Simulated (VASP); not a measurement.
# MgPd5 (P-62m) in VASP: notebook

One crystal, MgPd5, is run at these levels: PBEsol+D4; tasks: single point.

Program: VASP 6.6.1. These are calculated values, not measurements. Logs are shortened: lines on timing, memory, paths and dates and some standing lists are left out, and cuts for length are marked.

## Step 1: The crystal as given

The structure is hexagonal, space group P-62m (No. 189). Conventional cell: a = 4.827 Å, b = 4.827 Å, c = 4.511 Å, α = 90.00°, β = 90.00°, γ = 120.00°. Around Mg (site symmetry -62m) lie 12 Pd at 2.78 to 2.79 Å. Pd (site symmetry m2m) has 10 Pd at 2.77 to 2.80 Å and 2 Mg at 2.78 Å as nearest neighbours. Pd (site symmetry -6) is surrounded by 9 Pd at 2.77 to 2.79 Å and 3 Mg at 2.79 Å.

The cell comes from a database or a generator and needn't be the stable form of this composition.

## Step 2: Single point, PBEsol+D4

INCAR

```
SYSTEM = MgPd5
PREC = Accurate
ENCUT = 520
EDIFF = 1E-6
ISMEAR = -1
SIGMA = 0.1
LREAL = .FALSE.
LASPH = .TRUE.
NELM = 100
ALGO = Normal
ISIF = 2
LWAVE = .FALSE.
LCHARG = .FALSE.
GGA = PS
IVDW = 13
NBANDS = 35
```

KPOINTS

```
regular mesh
0
G
  2 2 2
  0 0 0
```

POSCAR

```
MgPd5
1.0
    4.8267170000      0.0000000000      0.0000000000
   -2.4133580000      4.1800590000      0.0000000000
    0.0000000000      0.0000000000      4.5107020000
Mg Pd
1 5
Direct
    0.0000000000      0.0000000000      0.5000000000
    0.6647850000      0.6647850000      0.0000000000
    0.3333333333      0.6666666667      0.5000000000
    0.0000000000      0.3352150000      0.0000000000
    0.3352150000      0.0000000000      0.0000000000
    0.6666666667      0.3333333333      0.5000000000
```

Potentials or basis: VASP PAW PBE potentials, release 64 (Mg, Pd).

Run with:

```bash
> cat potpaw_PBE.64/Mg/POTCAR potpaw_PBE.64/Pd/POTCAR > POTCAR
> mpirun -np 1 vasp_std > vasp.out
```

OUTCAR:

```text
SYSTEM = MgPd5
   PREC = Accurate
   ENCUT = 520
   EDIFF = 1E-6
   ISMEAR = -1
   LREAL = .FALSE.
   LASPH = .TRUE.
   NELM = 100
   ISIF = 2
   GGA = PS
   IVDW = 13

 ion  position               nearest neighbor table
   1  0.000  0.000  0.500-   4 2.78   4 2.78   2 2.78   2 2.78   5 2.78   5 2.78   3 2.79   6 2.79
                             3 2.79   6 2.79   6 2.79   3 2.79
   2  0.665  0.665  0.000-   6 2.77   6 2.77   3 2.77   3 2.77   1 2.78   1 2.78   5 2.78   5 2.78
                             4 2.78   4 2.78   4 2.80   5 2.80
   3  0.333  0.667  0.500-   5 2.77   5 2.77   4 2.77   4 2.77   2 2.77   2 2.77   6 2.79   1 2.79
                             1 2.79   6 2.79   6 2.79   1 2.79
   4  0.000  0.335  0.000-   3 2.77   3 2.77   6 2.77   6 2.77   1 2.78   1 2.78   5 2.78   2 2.78
                             5 2.78   2 2.78   2 2.80   5 2.80
   5  0.335  0.000  0.000-   3 2.77   3 2.77   6 2.77   6 2.77   1 2.78   1 2.78   2 2.78   4 2.78
                             2 2.78   4 2.78   4 2.80   2 2.80
   6  0.667  0.333  0.500-   2 2.77   2 2.77   5 2.77   5 2.77   4 2.77   4 2.77   3 2.79   1 2.79
                             1 2.79   3 2.79   3 2.79   1 2.79

  LATTYP: Found a hexagonal cell.
 ALAT       =     4.8267170000
 C/A-ratio  =     0.9345279618

  Lattice vectors:

 A1 = (   4.8267170000,   0.0000000000,   0.0000000000)
 A2 = (  -2.4133580000,   4.1800590000,   0.0000000000)
 A3 = (   0.0000000000,   0.0000000000,   4.5107020000)

Analysis of symmetry for initial positions (statically):
=====================================================================
 Subroutine PRICEL returns:
 Original cell was already a primitive cell.

 Routine SETGRP: Setting up the symmetry group for a
 hexagonal supercell.

 Subroutine GETGRP returns: Found 12 space group operations
 (whereof 12 operations were pure point group operations)
 out of a pool of 24 trial point group operations.

The static configuration has the point symmetry D_3h.

Analysis of symmetry for dynamics (positions and initial velocities):
=====================================================================
 Subroutine PRICEL returns:
 Original cell was already a primitive cell.

 Routine SETGRP: Setting up the symmetry group for a
 hexagonal supercell.

 Subroutine GETGRP returns: Found 12 space group operations
 (whereof 12 operations were pure point group operations)
 out of a pool of 24 trial point group operations.

The dynamic configuration has the point symmetry D_3h.

[... 88 lines left out ...]
   NSW    =      0    number of steps for IOM
   IBRION =     -1    ionic relax: 0-MD 1-quasi-New 2-CG
   NFREE  =      0    steps in history (QN), initial steepest desc. (CG)
   ISIF   =      2    stress and relaxation
   ISYM   =      2    0-nonsym 1-usesym 2-fastsym
   POTIM  = 0.5000    time-step for ionic-motion
   TEBEG  =    0.0;   TEEND  =   0.0 temperature during run
   PSTRESS=    0.0 pullay stress
   NELECT =      52.0000    total number of electrons
   NUPDOWN=      -1.0000    fix difference up-down
   EMIN   =  10.00;   EMAX   =-10.00  energy-range for DOS
   EFERMI =   0.00;   METHOD = LEGACY
   ISMEAR =    -1;   SIGMA  =   0.10  broadening in eV -4-tet -1-fermi 0-gaus
   EFERMI_NEDOS =   21; number of points for ismear=-14 and -15
   IALGO  =     38    algorithm
   IMIX   =      4    mixing-type and parameters
     AMIX     =   0.40;   BMIX     =  1.00
     AMIX_MAG =   1.60;   BMIX_MAG =  1.00
  volume/ion in A,a.u.               =      15.17       102.36
  Fermi-wavevector in a.u.,A,eV,Ry     =   1.358469  2.567135 25.108718  1.845439
  Thomas-Fermi vector in A             =   2.485300
   LORBIT       =      0    0 simple, 1 ext, 2 COOP (PROOUT), +10 PAW based schemes
   GGA     = PS    functional components
   LHFCALC =     F    Hartree Fock is set to
   AEXX    =    0.0000 exact exchange contribution
   IVDW    =    13    specifies the selected vdW correction
   LEPSILON=     F    determine dielectric tensor
   LRPA    =     F    only Hartree local field effects (RPA)
 non-spin polarized calculation
  energy-cutoff  :      520.00
  volume of cell :       91.01
 maximum number of plane-waves:      2456
 NGX is ok and might be reduce to    36
   NGX = 17   NGY = 17   NGZ = 17

 number of electron      52.0000015 magnetization

 Free energy of the ion-electron system (eV)
  ---------------------------------------------------
  ext. energy  EPLUGINS =         0.00000000
  ---------------------------------------------------
  free energy    TOTEN  =       -32.86887030 eV

  energy without entropy =      -32.60439751  energy(sigma->0) =      -32.73663390

 E-fermi :   8.4808     XC(G=0): -12.6264

 val. band max:        8.4587050854   @ k =   0.5000   0.0000   0.0000
 cond. band min:       8.4903731958   @ k =   0.5000   0.0000   0.5000
 fundamental gap:      0.0316681104
 Fermi energy:         8.4808304141

 k-point     1 :       0.0000    0.0000    0.0000
  band No.  band energies     occupation
      1       1.1665      2.00000
      2       3.4744      2.00000
      3       4.1932      2.00000
      4       4.1932      2.00000
      5       4.5990      2.00000
      6       4.5990      2.00000
[... 141 lines left out ...]
     34      19.5902      0.00000
     35      20.2556      0.00000

------------------------ aborting loop because EDIFF is reached ----------------------------------------

  DFT-D4 for vdW energy calculation

  Edisp (eV):   -1.40378

  FORCE on cell =-STRESS in cart. coord.  units (eV):
  Direction    XX          YY          ZZ          XY          YZ          ZX
  --------------------------------------------------------------------------------------
  -------------------------------------------------------------------------------------
  Total      -1.28971    -1.28971    -3.44442    -0.00000    -0.00000    -0.00000
  in kB     -22.70514   -22.70514   -60.63848    -0.00000    -0.00000    -0.00000
  external pressure =      -35.35 kB  Pullay stress =        0.00 kB

 VOLUME and BASIS-vectors are now :
 -----------------------------------------------------------------------------
  energy-cutoff  :      520.00
  volume of cell :       91.01
      direct lattice vectors                 reciprocal lattice vectors
     4.826717000  0.000000000  0.000000000     0.207180160  0.119615512  0.000000000
    -2.413358000  4.180059000  0.000000000     0.000000000  0.239231073  0.000000000
     0.000000000  0.000000000  4.510702000     0.000000000  0.000000000  0.221694982

 POSITION                                       TOTAL-FORCE (eV/Angst)
 -----------------------------------------------------------------------------------
      0.00000      0.00000      2.25535        -0.000000      0.000000      0.000000
      1.60436      2.77884      0.00000        -0.172245     -0.298336      0.000000
      0.00000      2.78671      2.25535        -0.000000      0.000000      0.000000
     -0.80899      1.40122      0.00000        -0.172245      0.298336     -0.000000
      1.61799      0.00000      0.00000         0.344489      0.000000     -0.000000
      2.41336      1.39335      2.25535        -0.000000     -0.000000      0.000000
 -----------------------------------------------------------------------------------
    total drift:                               -0.000001      0.000001     -0.000000

  FREE ENERGIE OF THE ION-ELECTRON SYSTEM (eV)
  ---------------------------------------------------
  free  energy   TOTEN  =       -34.2726513573 eV

  energy  without entropy=      -34.0081785643  energy(sigma->0) =      -34.14041496
```

It took 9.2 s on 1 thread of AMD EPYC 9R45 (Zen 5), shared host; peak memory 0.17 GiB.

Results:

- Free energy: -34.2727 eV
- Pressure: -3.5 GPa
- Largest force: 0.344 eV/Å
- Band gap on the k mesh: none (metal or under the smearing width)
- Dispersion energy per atom: -0.234 eV

Forces in eV/Å, atoms in the order of the input:
```
Mg   0.000  0.000  0.000
Pd  -0.172 -0.298  0.000
Pd   0.000  0.000  0.000
Pd  -0.172  0.298  0.000
Pd   0.344  0.000  0.000
Pd   0.000  0.000  0.000
```

Levels at points of the mesh, in eV from the Fermi level:
```tsv
k point	band 23	band 24	band 25	band 26	band 27	band 28	band 29	band 30
(0.00, 0.00, 0.00)	-0.83	-0.50	-0.29	-0.29	0.48	4.23	4.23	4.45
(0.50, 0.00, 0.00)	-0.92	-0.74	-0.51	-0.09	-0.02	1.45	3.41	4.97
(0.00, 0.00, 0.50)	-0.88	-0.88	-0.35	-0.35	-0.25	4.69	4.69	6.09
(0.50, 0.00, 0.50)	-0.52	-0.36	-0.18	0.01	0.16	0.43	0.48	1.71
```

Caveat: the k mesh is coarse (spacing up to 0.75 Å⁻¹), so the values aren't converged; the PAW data sets were made with another functional, which shifts forces and pressure a little; pairwise dispersion overbinds metals, which lowers pressure and volume.

## Step 3: Single point, PBEsol+D4

INCAR

```
  ALGO = Normal
  EDIFF = 1E-6
  ENCUT = 520
  GGA = PS
  ISIF = 2
  ISMEAR = -1
  IVDW = 13
  LASPH = T
  LCHARG = F
  LREAL = F
  LWAVE = F
  NBANDS = 35
  NELM = 100
  PREC = Accurate
  SIGMA = 0.1
```

KPOINTS

```
k-points
0
Gamma
  3 3 2
```

POSCAR is that of step 2.

Potentials or basis: VASP PAW PBE potentials, release 64 (Mg, Pd).

Run with:

```bash
> cat potpaw_PBE.64/Mg/POTCAR potpaw_PBE.64/Pd/POTCAR > POTCAR
> mpirun -np 1 vasp_std > vasp.out
```

Run time: 11 s. Hardware: 1 thread of AMD EPYC 9R45 (Zen 5), shared host; peak memory 0.17 GiB.

It converged, with:

```
Free energy                : -34.7774 eV
Pressure                   : -5.6 GPa
Largest force              : 0.353 eV/Å
Band gap on the k mesh     : none (metal or under the smearing width)
Dispersion energy per atom : -0.234 eV
```

Forces on the atoms (eV/Å):
```
Mg   0.000  0.000  0.000
Pd  -0.176 -0.306  0.000
Pd   0.000  0.000  0.000
Pd  -0.176  0.306  0.000
Pd   0.353  0.000  0.000
Pd   0.000  0.000  0.000
```

Stress tensor (GPa, compression positive):
```
-5.47  0.00  0.00
 0.00 -5.47  0.00
 0.00  0.00 -5.96
```

Levels at points of the mesh, in eV from the Fermi level:
| k point | band 23 | band 24 | band 25 | band 26 | band 27 | band 28 | band 29 | band 30 |
| --- | --- | --- | --- | --- | --- | --- | --- | --- |
| (0.00, 0.00, 0.00) | -0.77 | -0.40 | -0.23 | -0.23 | 0.62 | 4.33 | 4.33 | 4.60 |
| (0.00, 0.00, 0.50) | -0.78 | -0.78 | -0.28 | -0.28 | -0.17 | 4.78 | 4.78 | 6.24 |

Caveat: the k mesh is coarse (spacing up to 0.70 Å⁻¹), so the values aren't converged; the PAW data sets were made with another functional, which shifts forces and pressure a little; pairwise dispersion overbinds metals, which lowers pressure and volume.

## Step 4: Single point, PBEsol+D4

INCAR

```
ALGO = Normal
EDIFF = 1E-7
ENCUT = 520
GGA = PS
ISIF = 2
ISMEAR = -1
IVDW = 13
LASPH = T
LCHARG = F
LREAL = F
LWAVE = F
NBANDS = 35
NELM = 80
PREC = Accurate
SIGMA = 0.1
```

KPOINTS

```
k-points
0
Gamma
  4 4 3
```

POSCAR is that of step 3.

Run with:

```bash
> cat potpaw_PBE.64/Mg/POTCAR potpaw_PBE.64/Pd/POTCAR > POTCAR
> mpirun -np 1 vasp_std > vasp.out
```

Run time: 16 s. Hardware: 1 thread of AMD EPYC 9R45 (Zen 5), shared host; peak memory 0.18 GiB.

It converged, with:

| Item | Value |
| --- | --- |
| Free energy | -34.8582 eV |
| Pressure | -5.9 GPa |
| Largest force | 0.101 eV/Å |
| Band gap on the k mesh | none (metal or under the smearing width) |
| Dispersion energy per atom | -0.234 eV |

Forces on the atoms (eV/Å):
```
Mg   0.000  0.000  0.000
Pd  -0.050 -0.087  0.000
Pd   0.000  0.000  0.000
Pd  -0.050  0.087  0.000
Pd   0.101  0.000  0.000
Pd   0.000  0.000  0.000
```

Stress tensor (GPa, compression positive):
```
-6.70  0.00  0.00
 0.00 -6.70  0.00
 0.00  0.00 -4.44
```

Levels at points of the mesh, in eV from the Fermi level:
```
           k point  band 22  band 23  band 24  band 25  band 26  band 27  band 28  band 29  band 30  band 31
(0.00, 0.00, 0.00)    -0.78    -0.78    -0.42    -0.23    -0.23     0.59     4.30     4.30     4.53     5.15
(0.50, 0.00, 0.00)    -0.89    -0.85    -0.77    -0.45    -0.07    -0.03     1.53     3.47     5.06     5.73
```

Caveat: the k mesh is coarse (spacing up to 0.46 Å⁻¹), so the values aren't converged; the PAW data sets were made with another functional, which shifts forces and pressure a little; pairwise dispersion overbinds metals, which lowers pressure and volume.

## Step 5: Single point, PBEsol+D4

INCAR

```
ALGO     = Normal         # electronic algorithm
EDIFF    = 1E-6           # SCF threshold, eV
ENCUT    = 520            # plane-wave cutoff, eV
GGA      = PS             # functional
ISIF     = 2              # what is computed and relaxed
ISMEAR   = -1             # smearing method
IVDW     = 13             # dispersion correction
LASPH    = True           # aspherical terms in the spheres
LCHARG   = False          # write CHGCAR
LREAL    = False          # projectors in reciprocal space
LWAVE    = False          # write WAVECAR
NBANDS   = 35             # bands
NELM     = 60             # most SCF steps
PREC     = Accurate       # precision mode
SIGMA    = 0.1            # smearing width, eV
```

KPOINTS

```
k-points
0
Gamma
  4 4 4
```

POSCAR is that of step 4.

Run with:

```bash
> cat potpaw_PBE.64/Mg/POTCAR potpaw_PBE.64/Pd/POTCAR > POTCAR
> mpirun -np 1 vasp_std > vasp.out
```

Wall time 24 s (1 thread of AMD EPYC 9R45 (Zen 5), shared host); peak memory 0.18 GiB.

The run converged. Its results:

```
Free energy                : -34.8789 eV
Pressure                   : -6.1 GPa
Largest force              : 0.209 eV/Å
Band gap on the k mesh     : none (metal or under the smearing width)
Dispersion energy per atom : -0.234 eV
```

Forces in eV/Å, atoms in the order of the input:
```
Mg   0.000  0.000  0.000
Pd  -0.105 -0.181  0.000
Pd   0.000  0.000  0.000
Pd  -0.105  0.181  0.000
Pd   0.209  0.000  0.000
Pd   0.000  0.000  0.000
```

Stress tensor (GPa, compression positive):
```
-6.77  0.00  0.00
 0.00 -6.77  0.00
 0.00  0.00 -4.85
```

Levels at points of the mesh, in eV from the Fermi level:
```
           k point  band 24  band 25  band 26  band 27  band 28  band 29
(0.00, 0.00, 0.00)    -0.41    -0.22    -0.22     0.61     4.32     4.32
(0.50, 0.00, 0.00)    -0.75    -0.45    -0.05    -0.02     1.54     3.48
(0.00, 0.00, 0.50)    -0.84    -0.29    -0.29    -0.14     4.81     4.81
(0.50, 0.00, 0.50)    -0.27    -0.16     0.00     0.25     0.52     0.58
```

Caveat: the k mesh is coarse (spacing up to 0.38 Å⁻¹), so the values aren't converged; the PAW data sets were made with another functional, which shifts forces and pressure a little; pairwise dispersion overbinds metals, which lowers pressure and volume.

## Step 6: Summary

| k mesh | gap on the mesh (eV) | pressure (GPa) | largest force (eV/Å) |
| --- | --- | --- | --- |
| 2 × 2 × 2 | none | -3.5 | 0.34 |
| 3 × 3 × 2 | none | -5.6 | 0.35 |
| 4 × 4 × 3 | none | -5.9 | 0.10 |
| 4 × 4 × 4 | none | -6.1 | 0.21 |

Alike in all rows: task single point; level PBEsol+D4; potentials or basis VASP PAW PBE potentials, release 64 (Mg, Pd); no spin polarisation; cell as given; cutoff (eV) 520; smearing fermi-dirac 0.1 eV; the mesh is coarse, so values aren't converged.

Caveats: all runs use coarse meshes; the PAW data sets were made with another functional, which shifts forces and pressure a little; pairwise dispersion overbinds metals, which lowers pressure and volume.

Absolute energies hang on the potentials; compare differences alone.
